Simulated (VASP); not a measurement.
# NbB2 (P6/mmm) in VASP: a series of runs

One crystal, NbB2, is run at these levels: r2SCAN, PBE; tasks: single point, relaxation of cell and atoms.

All numbers are computed with VASP 6.6.1; they aren't measurements. Logs are shortened: lines on timing, memory, paths and dates and some standing lists are left out, and cuts for length are marked.

## Step 1: Starting point

It takes space group P6/mmm (No. 191, hexagonal). Conventional cell: a = 3.086 Å, b = 3.086 Å, c = 3.306 Å, α = 90.00°, β = 90.00°, γ = 120.00°. Nb (site symmetry 6/mmm) is surrounded by 12 B at 2.43 Å. B (site symmetry -6m2) has 3 B at 1.78 Å as nearest neighbours.

## Step 2: Single point, r2SCAN

POSCAR

```
NbB2
1.0
    3.0860000000      0.0000000000      0.0000000000
   -1.5430000000      2.6725543961      0.0000000000
    0.0000000000      0.0000000000      3.3060000000
Nb B
1 2
Direct
    0.0000000000      0.0000000000      0.0000000000
    0.6666666667      0.3333333333      0.5000000000
    0.3333333333      0.6666666667      0.5000000000
```

INCAR.step1

```
ALGO     = Normal         # electronic algorithm
EDIFF    = 1E-4           # SCF threshold, eV
ENCUT    = 520            # plane-wave cutoff, eV
GGA      = PE             # functional
ISMEAR   = 0              # smearing method
LASPH    = True           # aspherical terms in the spheres
LCHARG   = False          # write CHGCAR
LREAL    = False          # projectors in reciprocal space
LWAVE    = True           # write WAVECAR
NBANDS   = 16             # bands
NELM     = 100            # most SCF steps
PREC     = Accurate       # precision mode
SIGMA    = 0.1            # smearing width, eV
```

INCAR.step2

```
ALGO     = Normal         # electronic algorithm
EDIFF    = 1E-7           # SCF threshold, eV
ENCUT    = 520            # plane-wave cutoff, eV
ISIF     = 2              # what is computed and relaxed
ISMEAR   = 0              # smearing method
ISTART   = 1            
LASPH    = True           # aspherical terms in the spheres
LCHARG   = False          # write CHGCAR
LMIXTAU  = True         
LREAL    = False          # projectors in reciprocal space
LWAVE    = False          # write WAVECAR
METAGGA  = R2SCAN         # meta-GGA
NBANDS   = 16             # bands
NELM     = 100            # most SCF steps
PREC     = Accurate       # precision mode
SIGMA    = 0.1            # smearing width, eV
```

KPOINTS

```
k-points
0
Gamma
  8 8 7
```

Potentials or basis: VASP PAW PBE potentials, release 64 (Nb_sv, B).

On the command line:

```bash
$ cat potpaw_PBE.64/Nb_sv/POTCAR potpaw_PBE.64/B/POTCAR > POTCAR
$ cp INCAR.step1 INCAR
$ mpirun -np 1 vasp_std > vasp.out
$ cp INCAR.step2 INCAR
$ mpirun -np 1 vasp_std > vasp.out
```

OUTCAR:

```text
EDIFF = 1E-7
   ENCUT = 520
   ISIF = 2
   ISMEAR = 0
   ISTART = 1
   LASPH = True
   LREAL = False
   METAGGA = R2SCAN
   NELM = 100
   PREC = Accurate

 ion  position               nearest neighbor table
   1  0.000  0.000  0.000-   2 2.43   3 2.43   2 2.43   3 2.43   2 2.43   2 2.43   3 2.43   3 2.43
                             2 2.43   2 2.43   3 2.43   3 2.43
   2  0.667  0.333  0.500-   3 1.78   3 1.78   3 1.78   1 2.43   1 2.43   1 2.43   1 2.43   1 2.43
                             1 2.43
   3  0.333  0.667  0.500-   2 1.78   2 1.78   2 1.78   1 2.43   1 2.43   1 2.43   1 2.43   1 2.43
                             1 2.43

  LATTYP: Found a hexagonal cell.
 ALAT       =     3.0860000000
 C/A-ratio  =     1.0712896954

  Lattice vectors:

 A1 = (   3.0860000000,   0.0000000000,   0.0000000000)
 A2 = (  -1.5430000000,   2.6725543961,   0.0000000000)
 A3 = (   0.0000000000,   0.0000000000,   3.3060000000)

Analysis of symmetry for initial positions (statically):
=====================================================================
 Subroutine PRICEL returns:
 Original cell was already a primitive cell.

 Routine SETGRP: Setting up the symmetry group for a
 hexagonal supercell.

 Subroutine GETGRP returns: Found 24 space group operations
 (whereof 24 operations were pure point group operations)
 out of a pool of 24 trial point group operations.

The static configuration has the point symmetry D_6h.

Analysis of symmetry for dynamics (positions and initial velocities):
=====================================================================
 Subroutine PRICEL returns:
 Original cell was already a primitive cell.

 Routine SETGRP: Setting up the symmetry group for a
 hexagonal supercell.

 Subroutine GETGRP returns: Found 24 space group operations
 (whereof 24 operations were pure point group operations)
 out of a pool of 24 trial point group operations.

The dynamic configuration has the point symmetry D_6h.

 Subroutine INISYM returns: Found 24 space group operations
 (whereof 24 operations are pure point group operations),
 and found     1 'primitive' translations

----------------------------------------------------------------------------------------

                                     Primitive cell

  volume of cell :      27.2662

  direct lattice vectors                    reciprocal lattice vectors
     3.086000000  0.000000000  0.000000000     0.324044070  0.187086931  0.000000000
    -1.543000000  2.672554396  0.000000000     0.000000000  0.374173862  0.000000000
     0.000000000  0.000000000  3.306000000     0.000000000  0.000000000  0.302480339

  length of vectors
     3.086000000  3.086000000  3.306000000     0.374173862  0.374173862  0.302480339

  position of ions in fractional coordinates (direct lattice)
     0.000000000  0.000000000  0.000000000
     0.666666667  0.333333333  0.500000000
     0.333333333  0.666666667  0.500000000

  ion indices of the primitive-cell ions
   primitive index   ion index
                 1           1
                 2           2
                 3           3

----------------------------------------------------------------------------------------

 KPOINTS: k-points

Automatic generation of k-mesh.
 Grid dimensions read from file:
 generate k-points for:    8    8    7

 Generating k-lattice:

  Cartesian coordinates                     Fractional coordinates (reciprocal lattice)
     0.040505509  0.023385866  0.000000000     0.125000000  0.000000000  0.000000000
     0.000000000  0.046771733  0.000000000     0.000000000  0.125000000  0.000000000
     0.000000000  0.000000000  0.043211477     0.000000000  0.000000000  0.142857143

  Length of vectors
     0.046771733  0.046771733  0.043211477

  Shift w.r.t. Gamma in fractional coordinates (k-lattice)
     0.000000000  0.000000000  0.000000000

 Subroutine IBZKPT returns following result:
 ===========================================

 Found     40 irreducible k-points:

 Following reciprocal coordinates:
            Coordinates               Weight
  0.000000  0.000000  0.000000      1.000000
  0.125000 -0.000000  0.000000      6.000000
  0.250000 -0.000000  0.000000      6.000000
  0.375000  0.000000  0.000000      6.000000
  0.500000 -0.000000  0.000000      3.000000
  0.125000  0.125000  0.000000      6.000000
[... 16 lines left out ...]
  0.250000 -0.000000  0.285714     12.000000
  0.375000  0.000000  0.285714     12.000000
 [... further k-points ...]
   k-points           NKPTS =     40   k-points in BZ     NKDIM =     40   number of bands    NBANDS=     16
   number of dos      NEDOS =    301   number of ions     NIONS =      3
   total plane-waves  NPLWV =  16128
   dimension x,y,z NGX =    24 NGY =   24 NGZ =   28
   dimension x,y,z NGXF=    48 NGYF=   48 NGZF=   56
   ions per type =               1   2
   NGX,Y,Z   is equivalent  to a cutoff of  12.93, 12.93, 14.08 a.u.
   NGXF,Y,Z  is equivalent  to a cutoff of  25.86, 25.86, 28.16 a.u.
 SYSTEM =  unknown system
   PREC   = accura    normal or accurate (medium, high low for compatibility)
   ISTART =      1    job   : 0-new  1-cont  2-samecut
   ICHARG =      0    charge: 1-file 2-atom 10-const
   ISPIN  =      1    spin polarized calculation?
   LNONCOLLINEAR =      F non collinear calculations
   LSORBIT =      F    spin-orbit coupling
   LASPH  =      T    aspherical Exc in radial PAW
   ENCUT  =  520.0 eV  38.22 Ry    6.18 a.u.   5.74  5.74  6.15*2*pi/ulx,y,z
   NELM   =    100;   NELMIN=  2; NELMDL=  0     # of ELM steps
   EDIFF  = 0.1E-06   stopping-criterion for ELM
   LREAL  =      F    real-space projection
   EDIFFG = 0.1E-05   stopping-criterion for IOM
   NSW    =      0    number of steps for IOM
   IBRION =     -1    ionic relax: 0-MD 1-quasi-New 2-CG
   NFREE  =      0    steps in history (QN), initial steepest desc. (CG)
   ISIF   =      2    stress and relaxation
   ISYM   =      2    0-nonsym 1-usesym 2-fastsym
   POTIM  = 0.5000    time-step for ionic-motion
   TEBEG  =    0.0;   TEEND  =   0.0 temperature during run
   PSTRESS=    0.0 pullay stress
   NELECT =      19.0000    total number of electrons
   NUPDOWN=      -1.0000    fix difference up-down
   EMIN   =  10.00;   EMAX   =-10.00  energy-range for DOS
   EFERMI =   0.00;   METHOD = LEGACY
   ISMEAR =     0;   SIGMA  =   0.10  broadening in eV -4-tet -1-fermi 0-gaus
   EFERMI_NEDOS =   21; number of points for ismear=-14 and -15
   IALGO  =     38    algorithm
   IMIX   =      4    mixing-type and parameters
     AMIX     =   0.40;   BMIX     =  1.00
     AMIX_MAG =   1.60;   BMIX_MAG =  1.00
  volume/ion in A,a.u.               =       9.09        61.33
  Fermi-wavevector in a.u.,A,eV,Ry     =   1.451390  2.742730 28.661138  2.106534
  Thomas-Fermi vector in A             =   2.568893
   LORBIT       =      0    0 simple, 1 ext, 2 COOP (PROOUT), +10 PAW based schemes
   METAGGA = R2SCAN    functional components
   LHFCALC =     F    Hartree Fock is set to
   AEXX    =    0.0000 exact exchange contribution
   IVDW    =     0    specifies the selected vdW correction
   LEPSILON=     F    determine dielectric tensor
   LRPA    =     F    only Hartree local field effects (RPA)
 non-spin polarized calculation
 Gauss-broadening in eV      SIGMA  =   0.10
  energy-cutoff  :      520.00
  volume of cell :       27.27
 maximum number of plane-waves:       752
 NGX is ok and might be reduce to    24
   NGX = 11   NGY = 11   NGZ = 13

 number of electron      19.0000002 magnetization

 Free energy of the ion-electron system (eV)
  ---------------------------------------------------
  ext. energy  EPLUGINS =         0.00000000
  ---------------------------------------------------
  free energy    TOTEN  =       -41.79023621 eV

  energy without entropy =      -41.78420560  energy(sigma->0) =      -41.78722090

 E-fermi :  12.8616     XC(G=0): -14.2530

 val. band max:       12.7015588431   @ k =   0.1250  -0.0000   0.2857
 cond. band min:      12.8771229969   @ k =   0.1250  -0.0000   0.1429
 fundamental gap:      0.1755641538
 Fermi energy:        12.8615832913

 k-point     1 :       0.0000    0.0000    0.0000
  band No.  band energies     occupation
      1     -44.8294      2.00000
      2     -20.3038      2.00000
      3     -19.8179      2.00000
      4     -19.8179      2.00000
      5      -2.5095      2.00000
      6       8.2623      2.00000
[... 8 lines left out ...]
     15      17.3453      0.00000
     16      17.3591      0.00000

 k-point     2 :       0.1250   -0.0000    0.0000
  band No.  band energies     occupation
      1     -44.8144      2.00000
      2     -20.2824      2.00000
      3     -19.9464      2.00000
      4     -19.8464      2.00000
      5      -2.1684      2.00000
      6       7.4230      2.00000
[... 8 lines left out ...]
     15      18.6879      0.00000
     16      19.2972      0.00000

 k-point     3 :       0.2500   -0.0000    0.0000
  band No.  band energies     occupation
      1     -44.7780      2.00000
      2     -20.2468      2.00000
      3     -20.2302      2.00000
      4     -19.9144      2.00000
      5      -1.2190      2.00000
      6       5.6905      2.00000
[... 8 lines left out ...]
     15      19.5100      0.00000
     16      21.5840      0.00000

 k-point     4 :       0.3750    0.0000    0.0000
  band No.  band energies     occupation
      1     -44.7413      2.00000
      2     -20.5348      2.00000
      3     -20.1775      2.00000
      4     -19.9816      2.00000
      5       0.1735      2.00000
      6       3.8022      2.00000
[... 8 lines left out ...]
     15      21.0502      0.00000
     16      21.9203      0.00000

 k-point     5 :       0.5000   -0.0000    0.0000
  band No.  band energies     occupation
      1     -44.7260      2.00000
      2     -20.6508      2.00000
      3     -20.1556      2.00000
      4     -20.0091      2.00000
      5       1.5775      2.00000
      6       2.2381      2.00000
[... 8 lines left out ...]
     15      20.5925      0.00000
     16      22.1764      0.00000

 k-point     6 :       0.1250    0.1250    0.0000
  band No.  band energies     occupation
      1     -44.7887      2.00000
      2     -20.2455      2.00000
      3     -20.1460      2.00000
      4     -19.9094      2.00000
      5      -1.5220      2.00000
      6       6.3225      2.00000
[... 8 lines left out ...]
     15      19.6157      0.00000
     16      20.1235      0.00000
[... 267 lines left out ...]
 k-point    21 :       0.0000    0.0000    0.2857
  band No.  band energies     occupation
      1     -44.8136      2.00000
      2     -20.5538      2.00000
      3     -19.7977      2.00000
      4     -19.7977      2.00000
      5      -1.2687      2.00000
      6       5.3391      2.00000
[... 8 lines left out ...]
     15      20.8244      0.00000
     16      21.7268      0.00000

 k-point    22 :       0.1250   -0.0000    0.2857
  band No.  band energies     occupation
      1     -44.7987      2.00000
      2     -20.5271      2.00000
      3     -19.9221      2.00000
      4     -19.8250      2.00000
      5      -1.0326      2.00000
      6       5.5918      2.00000
[... 8 lines left out ...]
     15      20.4150      0.00000
     16      21.7439      0.00000

 k-point    23 :       0.2500   -0.0000    0.2857
  band No.  band energies     occupation
      1     -44.7627      2.00000
      2     -20.4625      2.00000
      3     -20.2133      2.00000
      4     -19.8903      2.00000
      5      -0.4001      2.00000
      6       5.4300      2.00000
[... 8 lines left out ...]
     15      20.7688      0.00000
     16      22.7008      0.00000

 k-point    24 :       0.3750    0.0000    0.2857
  band No.  band energies     occupation
      1     -44.7263      2.00000
      2     -20.4959      2.00000
      3     -20.3943      2.00000
      4     -19.9548      2.00000
      5       0.4784      2.00000
      6       3.7885      2.00000
[... 8 lines left out ...]
     15      21.1980      0.00000
     16      24.6951      0.00000

 [... further k-points ...]

------------------------ aborting loop because EDIFF is reached ----------------------------------------

  FORCE on cell =-STRESS in cart. coord.  units (eV):
  Direction    XX          YY          ZZ          XY          YZ          ZX
  --------------------------------------------------------------------------------------
  -------------------------------------------------------------------------------------
  Total        0.6554174      0.6554174      1.0547215     -0.0000000     -0.0000000     -0.0000000
  in kB       38.5126358     38.5126358     61.9759301     -0.0000000     -0.0000000     -0.0000000
  external PRESSURE =      46.3337339 kB  Pullay stress =       0.0000000 kB

 VOLUME and BASIS-vectors are now :
 -----------------------------------------------------------------------------
  energy-cutoff  :      520.00
  volume of cell :       27.27
      direct lattice vectors                 reciprocal lattice vectors
     3.086000000  0.000000000  0.000000000     0.324044070  0.187086931  0.000000000
    -1.543000000  2.672554396  0.000000000     0.000000000  0.374173862  0.000000000
     0.000000000  0.000000000  3.306000000     0.000000000  0.000000000  0.302480339

 POSITION                                       TOTAL-FORCE (eV/Angst)
 -----------------------------------------------------------------------------------
      0.00000      0.00000      0.00000        -0.000000      0.000000      0.000000
      1.54300      0.89085      1.65300        -0.000000      0.000000      0.000000
     -0.00000      1.78170      1.65300         0.000000      0.000000      0.000000
 -----------------------------------------------------------------------------------
    total drift:                               -0.000000      0.000000     -0.000000

  FREE ENERGIE OF THE ION-ELECTRON SYSTEM (eV)
  ---------------------------------------------------
  free  energy   TOTEN  =       -41.7902362120 eV

  energy  without entropy=      -41.7842055969  energy(sigma->0) =      -41.78722090
```

It took 43 s on 1 thread of Intel Xeon Platinum 8488C (Sapphire Rapids), shared host; peak memory 0.16 GiB.

What came out:

* Free energy: -41.7902 eV
* Pressure: 4.6 GPa
* Band gap on the k mesh: none (metal or under the smearing width)

Levels at points of the mesh, in eV from the Fermi level:
```tsv
k point	band 6	band 7	band 8	band 9	band 10	band 11	band 12	band 13
(0.00, 0.00, 0.00)	-4.60	-4.60	-4.53	-3.47	1.34	1.34	3.36	3.36
(0.50, 0.00, 0.00)	-10.62	-5.61	-4.74	-4.56	0.33	1.78	2.73	3.39
```

Caveat: the PAW data sets were made with another functional, which shifts forces and pressure a little.

(Part 1 of 3 ends here.)
